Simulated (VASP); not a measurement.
# SrB6 (Pm-3m) in VASP: single point with r2SCAN

Aim: the single point of SrB6 with r2SCAN.

Program: VASP 6.6.1. These are calculated values, not measurements. Logs are shortened: lines on timing, memory, paths and dates and some standing lists are left out, and cuts for length are marked.

## 1. The cell of the first run

Symmetry: Pm-3m, No. 221, cubic system. The conventional cell has a = 4.190 Å, b = 4.190 Å, c = 4.190 Å, α = 90.00°, β = 90.00°, γ = 90.00°. Within 4.2 Å of Sr (site symmetry m-3m) lie 24 B at 3.09 Å and 6 Sr at 4.19 Å. B (site symmetry 4mm) has 5 B at 1.73 to 1.74 Å within 2.3 Å.

## 2. Single point, r2SCAN

POSCAR reads:

```
SrB6
1.0
    4.1900000000      0.0000000000      0.0000000000
    0.0000000000      4.1900000000      0.0000000000
    0.0000000000      0.0000000000      4.1900000000
Sr B
1 6
Direct
    0.0000000000      0.0000000000      0.0000000000
    0.5000000000      0.5000000000      0.2070000000
    0.5000000000      0.5000000000      0.7930000000
    0.2070000000      0.5000000000      0.5000000000
    0.7930000000      0.5000000000      0.5000000000
    0.5000000000      0.2070000000      0.5000000000
    0.5000000000      0.7930000000      0.5000000000
```

INCAR.step1 reads:

```
PREC     = Accurate       # precision mode
ENCUT    = 550            # plane-wave cutoff, eV
ISMEAR   = 1              # smearing method
SIGMA    = 0.05           # smearing width, eV
LREAL    = F              # projectors in reciprocal space
LASPH    = T              # aspherical terms in the spheres
NELM     = 120            # most SCF steps
NBANDS   = 23             # bands
GGA      = PE             # functional
ALGO     = Normal         # electronic algorithm
EDIFF    = 1E-5           # SCF threshold, eV
LWAVE    = T              # write WAVECAR
LCHARG   = F              # write CHGCAR
GGA_COMPAT= F
```

INCAR.step2 reads:

```
PREC     = Accurate       # precision mode
ENCUT    = 550            # plane-wave cutoff, eV
EDIFF    = 1E-6           # SCF threshold, eV
ISMEAR   = 1              # smearing method
SIGMA    = 0.05           # smearing width, eV
LREAL    = F              # projectors in reciprocal space
LASPH    = T              # aspherical terms in the spheres
NELM     = 120            # most SCF steps
ALGO     = Normal         # electronic algorithm
ISIF     = 2              # what is computed and relaxed
LWAVE    = F              # write WAVECAR
LCHARG   = T              # write CHGCAR
METAGGA  = R2SCAN         # meta-GGA
LMIXTAU  = T            
LELF     = T              # ELF
LVHAR    = T            
NBANDS   = 23             # bands
ISTART   = 1            
GGA_COMPAT= F
```

KPOINTS reads:

```
regular mesh
0
Gamma
  7 7 7
```

Potentials or basis: VASP PAW PBE potentials, release 64 (Sr_sv, B).

Started as:

```bash
$ cat potpaw_PBE.64/Sr_sv/POTCAR potpaw_PBE.64/B/POTCAR > POTCAR
$ cp INCAR.step1 INCAR
$ mpirun -np 1 vasp_std > vasp.out
$ cp INCAR.step2 INCAR
$ mpirun -np 1 vasp_std > vasp.out
```

OUTCAR:

```text
PREC = Accurate
   ENCUT = 550
   EDIFF = 1E-6
   ISMEAR = 1
   LREAL = F
   LASPH = T
   NELM = 120
   ISIF = 2
   METAGGA = R2SCAN
   ISTART = 1

 ion  position               nearest neighbor table
   1  0.000  0.000  0.000-   2 3.09   3 3.09   4 3.09   5 3.09   6 3.09   7 3.09   4 3.09   5 3.09
                             6 3.09   7 3.09   2 3.09   3 3.09   4 3.09   5 3.09   4 3.09   5 3.09
   2  0.500  0.500  0.207-   3 1.73   4 1.74   5 1.74   6 1.74   7 1.74   1 3.09   1 3.09   1 3.09
                             1 3.09
   3  0.500  0.500  0.793-   2 1.73   4 1.74   5 1.74   6 1.74   7 1.74   1 3.09   1 3.09   1 3.09
                             1 3.09
   4  0.207  0.500  0.500-   5 1.73   3 1.74   2 1.74   6 1.74   7 1.74   1 3.09   1 3.09   1 3.09
                             1 3.09
   5  0.793  0.500  0.500-   4 1.73   3 1.74   2 1.74   6 1.74   7 1.74   1 3.09   1 3.09   1 3.09
                             1 3.09
   6  0.500  0.207  0.500-   7 1.73   3 1.74   4 1.74   5 1.74   2 1.74   1 3.09   1 3.09   1 3.09
                             1 3.09
   7  0.500  0.793  0.500-   6 1.73   3 1.74   4 1.74   5 1.74   2 1.74   1 3.09   1 3.09   1 3.09
                             1 3.09

  LATTYP: Found a simple cubic cell.
 ALAT       =     4.1900000000

  Lattice vectors:

 A1 = (   4.1900000000,   0.0000000000,   0.0000000000)
 A2 = (   0.0000000000,   4.1900000000,   0.0000000000)
 A3 = (   0.0000000000,   0.0000000000,   4.1900000000)

Analysis of symmetry for initial positions (statically):
=====================================================================
 Subroutine PRICEL returns:
 Original cell was already a primitive cell.

 Routine SETGRP: Setting up the symmetry group for a
 simple cubic supercell.

 Subroutine GETGRP returns: Found 48 space group operations
 (whereof 48 operations were pure point group operations)
 out of a pool of 48 trial point group operations.

The static configuration has the point symmetry O_h .

Analysis of symmetry for dynamics (positions and initial velocities):
=====================================================================
 Subroutine PRICEL returns:
 Original cell was already a primitive cell.

 Routine SETGRP: Setting up the symmetry group for a
 simple cubic supercell.

 Subroutine GETGRP returns: Found 48 space group operations
 (whereof 48 operations were pure point group operations)
 out of a pool of 48 trial point group operations.

The dynamic configuration has the point symmetry O_h .

 Subroutine INISYM returns: Found 48 space group operations
[... 107 lines left out ...]
   NFREE  =      0    steps in history (QN), initial steepest desc. (CG)
   ISIF   =      2    stress and relaxation
   ISYM   =      2    0-nonsym 1-usesym 2-fastsym
   POTIM  = 0.5000    time-step for ionic-motion
   TEBEG  =    0.0;   TEEND  =   0.0 temperature during run
   PSTRESS=    0.0 pullay stress
   NELECT =      28.0000    total number of electrons
   NUPDOWN=      -1.0000    fix difference up-down
   EMIN   =  10.00;   EMAX   =-10.00  energy-range for DOS
   EFERMI =   0.00;   METHOD = LEGACY
   ISMEAR =     1;   SIGMA  =   0.05  broadening in eV -4-tet -1-fermi 0-gaus
   EFERMI_NEDOS =   21; number of points for ismear=-14 and -15
   IALGO  =     38    algorithm
   IMIX   =      4    mixing-type and parameters
     AMIX     =   0.40;   BMIX     =  1.00
     AMIX_MAG =   1.60;   BMIX_MAG =  1.00
  volume/ion in A,a.u.               =      10.51        70.92
  Fermi-wavevector in a.u.,A,eV,Ry     =   1.186443  2.242052 19.152195  1.407647
  Thomas-Fermi vector in A             =   2.322615
   LORBIT       =      0    0 simple, 1 ext, 2 COOP (PROOUT), +10 PAW based schemes
   METAGGA = R2SCAN    functional components
   LHFCALC =     F    Hartree Fock is set to
   AEXX    =    0.0000 exact exchange contribution
   IVDW    =     0    specifies the selected vdW correction
   LEPSILON=     F    determine dielectric tensor
   LRPA    =     F    only Hartree local field effects (RPA)
 non-spin polarized calculation
 Methfessel and Paxton  Order N= 1 SIGMA  =   0.05
  energy-cutoff  :      550.00
  volume of cell :       73.56
 maximum number of plane-waves:      2179
   NGX = 17   NGY = 17   NGZ = 17

 number of electron      28.0000001 magnetization

 Free energy of the ion-electron system (eV)
  ---------------------------------------------------
  ext. energy  EPLUGINS =         0.00000000
  ---------------------------------------------------
  free energy    TOTEN  =       -62.80768561 eV

  energy without entropy =      -62.80773636  energy(sigma->0) =      -62.80770253

 E-fermi :   4.3108     XC(G=0): -11.2909

 val. band max:        4.2687121042   @ k =   0.4286   0.0000   0.0000
 cond. band min:       4.6309936643   @ k =   0.4286   0.0000   0.0000
 fundamental gap:      0.3622815601
 Fermi energy:         4.3108043981

 k-point     1 :       0.0000    0.0000    0.0000
  band No.  band energies     occupation
      1     -31.7390      2.00000
      2     -13.1527      2.00000
      3     -13.1527      2.00000
      4     -13.1527      2.00000
      5     -10.9112      2.00000
      6      -2.5617      2.00000
[... 509 lines left out ...]
     22      12.0028      0.00000
     23      12.7803      0.00000

------------------------ aborting loop because EDIFF is reached ----------------------------------------

  FORCE on cell =-STRESS in cart. coord.  units (eV):
  Direction    XX          YY          ZZ          XY          YZ          ZX
  --------------------------------------------------------------------------------------
  -------------------------------------------------------------------------------------
  Total        0.6441059      0.6441059      0.6441059      0.0000000      0.0000000      0.0000000
  in kB       14.0289697     14.0289697     14.0289697      0.0000000      0.0000000      0.0000000
  external PRESSURE =      14.0289697 kB  Pullay stress =       0.0000000 kB

 VOLUME and BASIS-vectors are now :
 -----------------------------------------------------------------------------
  energy-cutoff  :      550.00
  volume of cell :       73.56
      direct lattice vectors                 reciprocal lattice vectors
     4.190000000  0.000000000  0.000000000     0.238663484  0.000000000  0.000000000
     0.000000000  4.190000000  0.000000000     0.000000000  0.238663484  0.000000000
     0.000000000  0.000000000  4.190000000     0.000000000  0.000000000  0.238663484

 POSITION                                       TOTAL-FORCE (eV/Angst)
 -----------------------------------------------------------------------------------
      0.00000      0.00000      0.00000        -0.000000     -0.000000     -0.000000
      2.09500      2.09500      0.86733        -0.000000     -0.000000     -0.899570
      2.09500      2.09500      3.32267        -0.000000     -0.000000      0.899570
      0.86733      2.09500      2.09500        -0.899570     -0.000000      0.000000
      3.32267      2.09500      2.09500         0.899570     -0.000000     -0.000000
      2.09500      0.86733      2.09500        -0.000000     -0.899570      0.000000
      2.09500      3.32267      2.09500        -0.000000      0.899570     -0.000000
 -----------------------------------------------------------------------------------
    total drift:                                0.000000     -0.000000     -0.000000

  FREE ENERGIE OF THE ION-ELECTRON SYSTEM (eV)
  ---------------------------------------------------
  free  energy   TOTEN  =       -62.8076856100 eV

  energy  without entropy=      -62.8077363584  energy(sigma->0) =      -62.80770253
```

OSZICAR.step1:

```text
N       E                     dE             d eps       ncg     rms          rms(c)
DAV:   1     0.843560637099E+02    0.84356E+02   -0.13956E+04   920   0.118E+03
DAV:   2    -0.447292195310E+02   -0.12909E+03   -0.12372E+03  1155   0.233E+02
DAV:   3    -0.499086414374E+02   -0.51794E+01   -0.51509E+01  1496   0.392E+01
DAV:   4    -0.499709105965E+02   -0.62269E-01   -0.62213E-01  1284   0.356E+00
DAV:   5    -0.499723238511E+02   -0.14133E-02   -0.14128E-02  1320   0.466E-01    0.132E+01
DAV:   6    -0.457175787713E+02    0.42547E+01   -0.50566E+00  1168   0.117E+01    0.953E+00
DAV:   7    -0.449643875100E+02    0.75319E+00   -0.41103E+00  1263   0.102E+01    0.673E+00
DAV:   8    -0.449722575840E+02   -0.78701E-02   -0.59110E-01  1077   0.395E+00    0.249E+00
DAV:   9    -0.449724304747E+02   -0.17289E-03   -0.97764E-02  1171   0.155E+00    0.133E+00
DAV:  10    -0.449669081580E+02    0.55223E-02   -0.21424E-02  1142   0.751E-01    0.200E-01
DAV:  11    -0.449671257416E+02   -0.21758E-03   -0.22261E-03  1292   0.229E-01    0.132E-01
DAV:  12    -0.449670881170E+02    0.37625E-04   -0.18882E-04  1160   0.703E-02    0.619E-02
DAV:  13    -0.449670860834E+02    0.20337E-05   -0.30108E-05  1159   0.284E-02
   1 F= -.44967086E+02 E0= -.44967103E+02  d E =0.507586E-04
```

It took 94 s on 1 thread of Intel Xeon (Emerald Rapids), shared host; peak memory 0.2 GiB.

Results:

```
Free energy            : -62.8077 eV
Pressure               : 1.4 GPa
Largest force          : 0.900 eV/Å
Band gap on the k mesh : 0.36 eV
```

Forces on the atoms (eV/Å):
```
Sr   0.000  0.000  0.000
B    0.000  0.000 -0.900
B    0.000  0.000  0.900
B   -0.900  0.000  0.000
B    0.900  0.000  0.000
B    0.000 -0.900  0.000
B    0.000  0.900  0.000
```

Caveat: the PAW data sets were made with another functional, which shifts forces and pressure a little; an odd mesh through Γ misses points on the zone boundary, where band edges can lie.
